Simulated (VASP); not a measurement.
# NbRu (C2/m) in VASP: single point with PBEsol

Aim: the single point of NbRu with PBEsol.

Everything below comes from runs of VASP 6.6.1. Logs are shortened: lines on timing, memory, paths and dates and some standing lists are left out, and cuts for length are marked.

### 1 The cell of the first run

The structure is monoclinic, space group C2/m (No. 12). Conventional cell: a = 4.658 Å, b = 3.274 Å, c = 4.237 Å, α = 90.00°, β = 90.20°, γ = 90.00°. Within 3.5 Å of Nb (site symmetry 2/m) lie 8 Ru at 2.68 to 3.15 Å and 6 Nb at 2.85 to 3.27 Å. Ru (site symmetry 2/m) has 8 Nb at 2.68 to 3.15 Å and 6 Ru at 2.85 to 3.27 Å within 3.5 Å.

### 2 Single point, PBEsol

Contents of INCAR:

```
ALGO = Normal ; EDIFF = 1E-6
ENCUT = 500 ; GGA = PS
GGA_COMPAT = F ; ISIF = 2
ISMEAR = 1 ; LASPH = T
LCHARG = T ; LELF = T
LREAL = F ; LVHAR = T
LWAVE = F ; NBANDS = 20
NELM = 120 ; PREC = Accurate
SIGMA = 0.15
```

Contents of KPOINTS:

```
k-points
0
Gamma
  11 11 7
```

Contents of POSCAR:

```
NbRu
1.0
    2.3289332500     -1.6371250000      0.0000000000
    2.3289332500      1.6371250000      0.0000000000
   -0.0144865700      0.0000000000      4.2370870200
Nb Ru
1 1
Direct
    0.0000000000      0.0000000000      0.0000000000
    0.5000000000      0.5000000000      0.5000000000
```

Potentials or basis: VASP PAW PBE potentials, release 64 (Nb_sv, Ru_pv).

Started as:

```
$ cat potpaw_PBE.64/Nb_sv/POTCAR potpaw_PBE.64/Ru_pv/POTCAR > POTCAR
$ mpirun -np 1 vasp_std > vasp.out
```

OUTCAR:

```text
EDIFF = 1E-6
   ENCUT = 500
   GGA = PS
   ISIF = 2
   ISMEAR = 1
   LASPH = T
   LREAL = F
   NELM = 120
   PREC = Accurate

 ion  position               nearest neighbor table
   1  0.000  0.000  0.000-   2 2.68   2 2.68   2 2.68   2 2.68   2 3.14   2 3.14   2 3.15   2 3.15

   2  0.500  0.500  0.500-   1 2.68   1 2.68   1 2.68   1 2.68   1 3.14   1 3.14   1 3.15   1 3.15

  LATTYP: Found a base centered monoclinic cell.
 ALAT       =     4.6578665000
 B/A-ratio  =     0.7029505891
 C/A-ratio  =     0.9096679316
 COS(beta)  =    -0.0034189728

  Lattice vectors:

 A1 = (   2.3289332500,  -1.6371250000,   0.0000000000)
 A2 = (   2.3289332500,   1.6371250000,   0.0000000000)
 A3 = (  -0.0144865700,   0.0000000000,   4.2370870200)

Analysis of symmetry for initial positions (statically):
=====================================================================
 Subroutine PRICEL returns:
 Original cell was already a primitive cell.

 Routine SETGRP: Setting up the symmetry group for a
 base centered monoclinic supercell.

 Subroutine GETGRP returns: Found  4 space group operations
 (whereof  4 operations were pure point group operations)
 out of a pool of  4 trial point group operations.

The static configuration has the point symmetry C_2h.

Analysis of symmetry for dynamics (positions and initial velocities):
=====================================================================
 Subroutine PRICEL returns:
 Original cell was already a primitive cell.

 Routine SETGRP: Setting up the symmetry group for a
 base centered monoclinic supercell.

 Subroutine GETGRP returns: Found  4 space group operations
 (whereof  4 operations were pure point group operations)
 out of a pool of  4 trial point group operations.

The dynamic configuration has the point symmetry C_2h.

 Subroutine INISYM returns: Found  4 space group operations
 (whereof  4 operations are pure point group operations),
 and found     1 'primitive' translations

----------------------------------------------------------------------------------------

                                     Primitive cell

  volume of cell :      32.3099

  direct lattice vectors                    reciprocal lattice vectors
     2.328933250 -1.637125000  0.000000000     0.214690567 -0.305413453  0.000734026
     2.328933250  1.637125000  0.000000000     0.214690567  0.305413453  0.000734026
[... 81 lines left out ...]
   LSORBIT =      F    spin-orbit coupling
   LASPH  =      T    aspherical Exc in radial PAW
   ENCUT  =  500.0 eV  36.75 Ry    6.06 a.u.   5.19  5.19  7.73*2*pi/ulx,y,z
   NELM   =    120;   NELMIN=  2; NELMDL= -5     # of ELM steps
   EDIFF  = 0.1E-05   stopping-criterion for ELM
   LREAL  =      F    real-space projection
   EDIFFG = 0.1E-04   stopping-criterion for IOM
   NSW    =      0    number of steps for IOM
   IBRION =     -1    ionic relax: 0-MD 1-quasi-New 2-CG
   NFREE  =      0    steps in history (QN), initial steepest desc. (CG)
   ISIF   =      2    stress and relaxation
   ISYM   =      2    0-nonsym 1-usesym 2-fastsym
   POTIM  = 0.5000    time-step for ionic-motion
   TEBEG  =    0.0;   TEEND  =   0.0 temperature during run
   PSTRESS=    0.0 pullay stress
   NELECT =      27.0000    total number of electrons
   NUPDOWN=      -1.0000    fix difference up-down
   EMIN   =  10.00;   EMAX   =-10.00  energy-range for DOS
   EFERMI =   0.00;   METHOD = LEGACY
   ISMEAR =     1;   SIGMA  =   0.15  broadening in eV -4-tet -1-fermi 0-gaus
   EFERMI_NEDOS =   21; number of points for ismear=-14 and -15
   IALGO  =     38    algorithm
   IMIX   =      4    mixing-type and parameters
     AMIX     =   0.40;   BMIX     =  1.00
     AMIX_MAG =   1.60;   BMIX_MAG =  1.00
  volume/ion in A,a.u.               =      16.15       109.02
  Fermi-wavevector in a.u.,A,eV,Ry     =   1.541999  2.913955 32.351387  2.377760
  Thomas-Fermi vector in A             =   2.647865
   LORBIT       =      0    0 simple, 1 ext, 2 COOP (PROOUT), +10 PAW based schemes
   GGA     = PS    functional components
   LHFCALC =     F    Hartree Fock is set to
   AEXX    =    0.0000 exact exchange contribution
   IVDW    =     0    specifies the selected vdW correction
   LEPSILON=     F    determine dielectric tensor
   LRPA    =     F    only Hartree local field effects (RPA)
 non-spin polarized calculation
 Methfessel and Paxton  Order N= 1 SIGMA  =   0.15
  energy-cutoff  :      500.00
  volume of cell :       32.31
 maximum number of plane-waves:       833
 NGX is ok and might be reduce to    24
   NGX = 11   NGY = 11   NGZ = 15

 number of electron      26.9999996 magnetization

 Free energy of the ion-electron system (eV)
  ---------------------------------------------------
  ext. energy  EPLUGINS =         0.00000000
  ---------------------------------------------------
  free energy    TOTEN  =       -21.18450389 eV

  energy without entropy =      -21.18482428  energy(sigma->0) =      -21.18461069

 E-fermi :  11.6513     XC(G=0): -13.2175

 val. band max:       11.6501657433   @ k =  -0.3636   0.0909   0.2857
 cond. band min:      11.6567022399   @ k =  -0.2727   0.0909   0.2857
 fundamental gap:      0.0065364966
 Fermi energy:        11.6512973840

 k-point     1 :       0.0000    0.0000    0.0000
  band No.  band energies     occupation
      1     -43.2939      2.00000
      2     -31.0437      2.00000
      3     -30.8835      2.00000
      4     -30.6857      2.00000
      5     -19.4216      2.00000
      6     -18.8695      2.00000
[... 541 lines left out ...]
     19      21.2237      0.00000
     20      21.3969      0.00000

 [... further k-points ...]

------------------------ aborting loop because EDIFF is reached ----------------------------------------

  FORCE on cell =-STRESS in cart. coord.  units (eV):
  Direction    XX          YY          ZZ          XY          YZ          ZX
  --------------------------------------------------------------------------------------
  -------------------------------------------------------------------------------------
  Total       -2.1261333     -2.2191289     -2.0225541      0.0000000      0.0000000      0.0475190
  in kB     -105.4301453   -110.0415901   -100.2938893      0.0000000      0.0000000      2.3563595
  external PRESSURE =    -105.2552082 kB  Pullay stress =       0.0000000 kB

 VOLUME and BASIS-vectors are now :
 -----------------------------------------------------------------------------
  energy-cutoff  :      500.00
  volume of cell :       32.31
      direct lattice vectors                 reciprocal lattice vectors
     2.328933250 -1.637125000  0.000000000     0.214690567 -0.305413453  0.000734026
     2.328933250  1.637125000  0.000000000     0.214690567  0.305413453  0.000734026
    -0.014486570  0.000000000  4.237087020     0.000000000  0.000000000  0.236011202

 POSITION                                       TOTAL-FORCE (eV/Angst)
 -----------------------------------------------------------------------------------
      0.00000      0.00000      0.00000         0.000000      0.000000      0.000000
      2.32169      0.00000      2.11854        -0.000000     -0.000000      0.000000
 -----------------------------------------------------------------------------------
    total drift:                                0.000000      0.000000     -0.000000

  FREE ENERGIE OF THE ION-ELECTRON SYSTEM (eV)
  ---------------------------------------------------
  free  energy   TOTEN  =       -21.1845038870 eV

  energy  without entropy=      -21.1848242823  energy(sigma->0) =      -21.18461069
```

OSZICAR:

```text
N       E                     dE             d eps       ncg     rms          rms(c)
DAV:   1     0.285857202172E+03    0.28586E+03   -0.15391E+04  9360   0.138E+03
DAV:   2    -0.114742849541E+02   -0.29733E+03   -0.29050E+03 10224   0.491E+02
DAV:   3    -0.220191204934E+02   -0.10545E+02   -0.10132E+02 14536   0.844E+01
DAV:   4    -0.224873181991E+02   -0.46820E+00   -0.46541E+00 12848   0.137E+01
DAV:   5    -0.225023643512E+02   -0.15046E-01   -0.15039E-01 14388   0.231E+00    0.132E+01
DAV:   6    -0.215980612132E+02    0.90430E+00   -0.60074E+00 10872   0.173E+01    0.472E+00
DAV:   7    -0.215525813565E+02    0.45480E-01   -0.73018E+00 14160   0.130E+01    0.557E+00
DAV:   8    -0.211836897415E+02    0.36889E+00   -0.17575E+00 10772   0.710E+00    0.108E+00
DAV:   9    -0.211845578643E+02   -0.86812E-03   -0.38862E-02 11784   0.184E+00    0.283E-01
DAV:  10    -0.211845221299E+02    0.35734E-04   -0.21274E-03 13612   0.353E-01    0.138E-01
DAV:  11    -0.211845183752E+02    0.37546E-05   -0.23407E-04 12696   0.121E-01    0.352E-02
DAV:  12    -0.211845030220E+02    0.15353E-04   -0.17482E-05 13372   0.399E-02    0.160E-02
DAV:  13    -0.211845038870E+02   -0.86497E-06   -0.19827E-06  9572   0.165E-02
   1 F= -.21184504E+02 E0= -.21184611E+02  d E =0.320395E-03
```

Run time: 1.9 min. Hardware: 1 thread of Intel Xeon (Emerald Rapids), shared host; peak memory 0.26 GiB.

Results:

| Property | Result |
| --- | --- |
| Free energy | -21.1845 eV |
| Pressure | -10.5 GPa |
| Band gap on the k mesh | zero (an odd number of electrons rules out a gap without spin polarisation) |

Caveat: the cell stands under tension; the PAW data sets were made with another functional, which shifts forces and pressure a little.
